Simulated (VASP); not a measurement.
# AgCl (R-3m) in VASP: single point with LDA

Aim: the single point of AgCl with LDA.

Everything below comes from runs of VASP 6.6.1. Logs are shortened: lines on timing, memory, paths and dates and some standing lists are left out, and cuts for length are marked.

## 1. The cell of the first run

Symmetry: R-3m, No. 166, trigonal system. Conventional cell: a = 3.805 Å, b = 3.805 Å, c = 9.181 Å, α = 90.00°, β = 90.00°, γ = 120.00°. Ag (site symmetry -3m) has 6 Cl at 2.68 Å within 3.5 Å. Cl (site symmetry -3m) has 6 Ag at 2.68 Å within 3.5 Å.

## 2. Single point, LDA (strain trig of -0.005)

The input, INCAR:

```
SYSTEM = AgCl
PREC     = Accurate       ! precision mode
ENCUT    = 520            ! plane-wave cutoff, eV
EDIFF    = 1E-7           ! SCF threshold, eV
ISMEAR   = 0              ! smearing method
SIGMA    = 0.01           ! smearing width, eV
LREAL    = .FALSE.        ! projectors in reciprocal space
LASPH    = .TRUE.         ! aspherical terms in the spheres
NELM     = 100            ! most SCF steps
ALGO     = Normal         ! electronic algorithm
ISIF     = 2              ! what is computed and relaxed
LWAVE    = .FALSE.        ! write WAVECAR
LCHARG   = .FALSE.        ! write CHGCAR
NBANDS   = 16             ! bands
```

The input, KPOINTS:

```
regular mesh
0
G
  8 8 8
  0 0 0
```

The input, POSCAR:

```
AgCl
1.0
   -0.0267706755      2.6636822114      2.6636822114
    2.6636822114     -0.0267706755      2.6636822114
    2.6636822114      2.6636822114     -0.0267706755
Ag Cl
1 1
Direct
    0.0000000000      0.0000000000      0.0000000000
    0.5000000000      0.5000000000      0.5000000000
```

Potentials or basis: VASP PAW LDA potentials, release 64 (Ag, Cl).

Run with:

```sh
$ cat potpaw_LDA.64/Ag/POTCAR potpaw_LDA.64/Cl/POTCAR > POTCAR
$ mpirun -np 1 vasp_std > vasp.out
```

OUTCAR:

```text
SYSTEM = AgCl
   PREC = Accurate
   ENCUT = 520
   EDIFF = 1E-7
   ISMEAR = 0
   LREAL = .FALSE.
   LASPH = .TRUE.
   NELM = 100
   ISIF = 2

 ion  position               nearest neighbor table
   1  0.000  0.000  0.000-   2 2.68   2 2.68   2 2.68   2 2.68   2 2.68   2 2.68
   2  0.500  0.500  0.500-   1 2.68   1 2.68   1 2.68   1 2.68   1 2.68   1 2.68

  LATTYP: Found a trigonal (rhomboedric) cell.
 ALAT       =     3.7671106323
 COS(alpha) =     0.4899250057

  Lattice vectors:

 A1 = (  -0.0267706755,   2.6636822114,   2.6636822114)
 A2 = (   2.6636822114,  -0.0267706755,   2.6636822114)
 A3 = (   2.6636822114,   2.6636822114,  -0.0267706755)

Analysis of symmetry for initial positions (statically):
=====================================================================
 Subroutine PRICEL returns:
 Original cell was already a primitive cell.

 Routine SETGRP: Setting up the symmetry group for a
 trigonal (rhombohedral) supercell.

 Subroutine GETGRP returns: Found 12 space group operations
 (whereof 12 operations were pure point group operations)
 out of a pool of 12 trial point group operations.

The static configuration has the point symmetry D_3d.

Analysis of symmetry for dynamics (positions and initial velocities):
=====================================================================
 Subroutine PRICEL returns:
 Original cell was already a primitive cell.

 Routine SETGRP: Setting up the symmetry group for a
 trigonal (rhombohedral) supercell.

 Subroutine GETGRP returns: Found 12 space group operations
 (whereof 12 operations were pure point group operations)
 out of a pool of 12 trial point group operations.

The dynamic configuration has the point symmetry D_3d.

 Subroutine INISYM returns: Found 12 space group operations
 (whereof 12 operations are pure point group operations),
 and found     1 'primitive' translations

----------------------------------------------------------------------------------------

                                     Primitive cell

  volume of cell :      38.3685

  direct lattice vectors                    reciprocal lattice vectors
    -0.026770676  2.663682211  2.663682211    -0.184903720  0.186780915  0.186780915
     2.663682211 -0.026770676  2.663682211     0.186780915 -0.184903720  0.186780915
     2.663682211  2.663682211 -0.026770676     0.186780915  0.186780915 -0.184903720

  length of vectors
     3.767110632  3.767110632  3.767110632     0.322433879  0.322433879  0.322433879

  position of ions in fractional coordinates (direct lattice)
     0.000000000  0.000000000  0.000000000
     0.500000000  0.500000000  0.500000000

  ion indices of the primitive-cell ions
   primitive index   ion index
                 1           1
                 2           2

----------------------------------------------------------------------------------------

 KPOINTS: regular mesh

Automatic generation of k-mesh.
 Grid dimensions read from file:
 generate k-points for:    8    8    8

 Generating k-lattice:

  Cartesian coordinates                     Fractional coordinates (reciprocal lattice)
    -0.023112965  0.023347614  0.023347614     0.125000000  0.000000000  0.000000000
     0.023347614 -0.023112965  0.023347614     0.000000000  0.125000000  0.000000000
     0.023347614  0.023347614 -0.023112965     0.000000000  0.000000000  0.125000000

  Length of vectors
     0.040304235  0.040304235  0.040304235

  Shift w.r.t. Gamma in fractional coordinates (k-lattice)
     0.000000000  0.000000000  0.000000000

 Subroutine IBZKPT returns following result:
 ===========================================

 Found     65 irreducible k-points:

 Following reciprocal coordinates:
            Coordinates               Weight
  0.000000  0.000000  0.000000      1.000000
  0.125000  0.000000  0.000000      6.000000
  0.250000  0.000000  0.000000      6.000000
  0.375000 -0.000000 -0.000000      6.000000
  0.500000  0.000000  0.000000      3.000000
  0.125000  0.125000 -0.000000      6.000000
[... 16 lines left out ...]
  0.250000  0.125000  0.125000      6.000000
  0.375000  0.125000  0.125000      6.000000
 [... further k-points ...]
   k-points           NKPTS =     65   k-points in BZ     NKDIM =     65   number of bands    NBANDS=     16
   number of dos      NEDOS =    301   number of ions     NIONS =      2
   total plane-waves  NPLWV =  21952
   dimension x,y,z NGX =    28 NGY =   28 NGZ =   28
   dimension x,y,z NGXF=    56 NGYF=   56 NGZF=   56
   ions per type =               1   1
   NGX,Y,Z   is equivalent  to a cutoff of  12.36, 12.36, 12.36 a.u.
   NGXF,Y,Z  is equivalent  to a cutoff of  24.71, 24.71, 24.71 a.u.
 SYSTEM =  AgCl
   PREC   = accura    normal or accurate (medium, high low for compatibility)
   ISTART =      0    job   : 0-new  1-cont  2-samecut
   ICHARG =      2    charge: 1-file 2-atom 10-const
   ISPIN  =      1    spin polarized calculation?
   LNONCOLLINEAR =      F non collinear calculations
   LSORBIT =      F    spin-orbit coupling
   LASPH  =      T    aspherical Exc in radial PAW
   ENCUT  =  520.0 eV  38.22 Ry    6.18 a.u.   7.00  7.00  7.00*2*pi/ulx,y,z
   NELM   =    100;   NELMIN=  2; NELMDL= -5     # of ELM steps
   EDIFF  = 0.1E-06   stopping-criterion for ELM
   LREAL  =      F    real-space projection
   EDIFFG = 0.1E-05   stopping-criterion for IOM
   NSW    =      0    number of steps for IOM
   IBRION =     -1    ionic relax: 0-MD 1-quasi-New 2-CG
   NFREE  =      0    steps in history (QN), initial steepest desc. (CG)
   ISIF   =      2    stress and relaxation
   ISYM   =      2    0-nonsym 1-usesym 2-fastsym
   POTIM  = 0.5000    time-step for ionic-motion
   TEBEG  =    0.0;   TEEND  =   0.0 temperature during run
   PSTRESS=    0.0 pullay stress
   NELECT =      18.0000    total number of electrons
   NUPDOWN=      -1.0000    fix difference up-down
   EMIN   =  10.00;   EMAX   =-10.00  energy-range for DOS
   EFERMI =   0.00;   METHOD = LEGACY
   ISMEAR =     0;   SIGMA  =   0.01  broadening in eV -4-tet -1-fermi 0-gaus
   EFERMI_NEDOS =   21; number of points for ismear=-14 and -15
   IALGO  =     38    algorithm
   IMIX   =      4    mixing-type and parameters
     AMIX     =   0.40;   BMIX     =  1.00
     AMIX_MAG =   1.60;   BMIX_MAG =  1.00
  volume/ion in A,a.u.               =      19.18       129.46
  Fermi-wavevector in a.u.,A,eV,Ry     =   1.272059  2.403843 22.016049  1.618134
  Thomas-Fermi vector in A             =   2.404958
   LORBIT       =      0    0 simple, 1 ext, 2 COOP (PROOUT), +10 PAW based schemes
   GGA     = CA    functional components
   LHFCALC =     F    Hartree Fock is set to
   AEXX    =    0.0000 exact exchange contribution
   IVDW    =     0    specifies the selected vdW correction
   LEPSILON=     F    determine dielectric tensor
   LRPA    =     F    only Hartree local field effects (RPA)
 non-spin polarized calculation
 Gauss-broadening in eV      SIGMA  =   0.01
  energy-cutoff  :      520.00
  volume of cell :       38.37
 maximum number of plane-waves:      1044
   NGX = 13   NGY = 13   NGZ = 13

 number of electron      18.0000003 magnetization

 Free energy of the ion-electron system (eV)
  ---------------------------------------------------
  ext. energy  EPLUGINS =         0.00000000
  ---------------------------------------------------
  free energy    TOTEN  =        -6.79284522 eV

  energy without entropy =       -6.79284522  energy(sigma->0) =       -6.79284522

 E-fermi :   5.0733     XC(G=0): -10.9806

 val. band max:        5.0307035663   @ k =   0.5000   0.5000   0.5000
 cond. band min:       5.6718583623   @ k =   0.0000   0.0000   0.0000
 fundamental gap:      0.6411547960
 Fermi energy:         5.0732652457

 k-point     1 :       0.0000    0.0000    0.0000
  band No.  band energies     occupation
      1     -10.7937      2.00000
      2       1.9961      2.00000
      3       1.9961      2.00000
      4       2.0296      2.00000
      5       2.0571      2.00000
      6       2.0571      2.00000
[... 8 lines left out ...]
     15      18.6180      0.00000
     16      18.6180      0.00000

 k-point     2 :       0.1250    0.0000    0.0000
  band No.  band energies     occupation
      1     -10.7115      2.00000
      2       1.2151      2.00000
      3       1.2804      2.00000
      4       1.3270      2.00000
      5       2.0742      2.00000
      6       2.0936      2.00000
[... 8 lines left out ...]
     15      17.1821      0.00000
     16      17.6764      0.00000

 k-point     3 :       0.2500    0.0000    0.0000
  band No.  band energies     occupation
      1     -10.5021      2.00000
      2       0.0097      2.00000
      3       0.6153      2.00000
      4       0.6691      2.00000
      5       2.2378      2.00000
      6       2.2596      2.00000
[... 8 lines left out ...]
     15      17.3355      0.00000
     16      17.7234      0.00000

 k-point     4 :       0.3750   -0.0000   -0.0000
  band No.  band energies     occupation
      1     -10.2740      2.00000
      2      -0.9135      2.00000
      3       0.1936      2.00000
      4       0.2512      2.00000
      5       2.4103      2.00000
      6       2.4334      2.00000
[... 8 lines left out ...]
     15      18.0619      0.00000
     16      18.1928      0.00000
[... 324 lines left out ...]
 k-point    22 :       0.1250    0.1250    0.1250
  band No.  band energies     occupation
      1     -10.7083      2.00000
      2       1.2722      2.00000
      3       1.2770      2.00000
      4       1.2770      2.00000
      5       2.0684      2.00000
      6       2.0684      2.00000
[... 8 lines left out ...]
     15      17.0579      0.00000
     16      17.5894      0.00000

 k-point    23 :       0.2500    0.1250    0.1250
  band No.  band energies     occupation
      1     -10.5850      2.00000
      2       0.3948      2.00000
      3       0.7115      2.00000
      4       1.2812      2.00000
      5       2.1094      2.00000
      6       2.2362      2.00000
[... 8 lines left out ...]
     15      18.0102      0.00000
     16      18.7215      0.00000

 k-point    24 :       0.3750    0.1250    0.1250
  band No.  band energies     occupation
      1     -10.3759      2.00000
      2      -0.4397      2.00000
      3       0.2871      2.00000
      4       0.7227      2.00000
      5       2.2543      2.00000
      6       2.3857      2.00000
[... 8 lines left out ...]
     15      18.8768      0.00000
     16      19.0782      0.00000

 [... further k-points ...]
[... 5 lines left out ...]
  --------------------------------------------------------------------------------------
  -------------------------------------------------------------------------------------
  Total        0.0051122      0.0051122      0.0051122      0.0105052      0.0105052      0.0105052
  in kB        0.2134716      0.2134716      0.2134716      0.4386722      0.4386722      0.4386722
  external PRESSURE =       0.2134716 kB  Pullay stress =       0.0000000 kB

 VOLUME and BASIS-vectors are now :
 -----------------------------------------------------------------------------
  energy-cutoff  :      520.00
  volume of cell :       38.37
      direct lattice vectors                 reciprocal lattice vectors
    -0.026770676  2.663682211  2.663682211    -0.184903720  0.186780915  0.186780915
     2.663682211 -0.026770676  2.663682211     0.186780915 -0.184903720  0.186780915
     2.663682211  2.663682211 -0.026770676     0.186780915  0.186780915 -0.184903720

 POSITION                                       TOTAL-FORCE (eV/Angst)
 -----------------------------------------------------------------------------------
      0.00000      0.00000      0.00000         0.000000      0.000000     -0.000000
      2.65030      2.65030      2.65030        -0.000000     -0.000000      0.000000
 -----------------------------------------------------------------------------------
    total drift:                                0.000000      0.000000      0.000000

  FREE ENERGIE OF THE ION-ELECTRON SYSTEM (eV)
  ---------------------------------------------------
  free  energy   TOTEN  =        -6.7928452234 eV

  energy  without entropy=       -6.7928452234  energy(sigma->0) =       -6.79284522
```

Wall time 12 s (1 thread of Intel Xeon 6975P-C (Granite Rapids), shared host); peak memory 0.16 GiB.

Results:

- Free energy: -6.7928 eV
- Pressure: 0.0 GPa
- Band gap on the k mesh: 0.64 eV (least direct gap 3.35 eV)

Caveat: the cell differs from its parent crystal (strain trig of -0.005). A k mesh can miss the band edges.
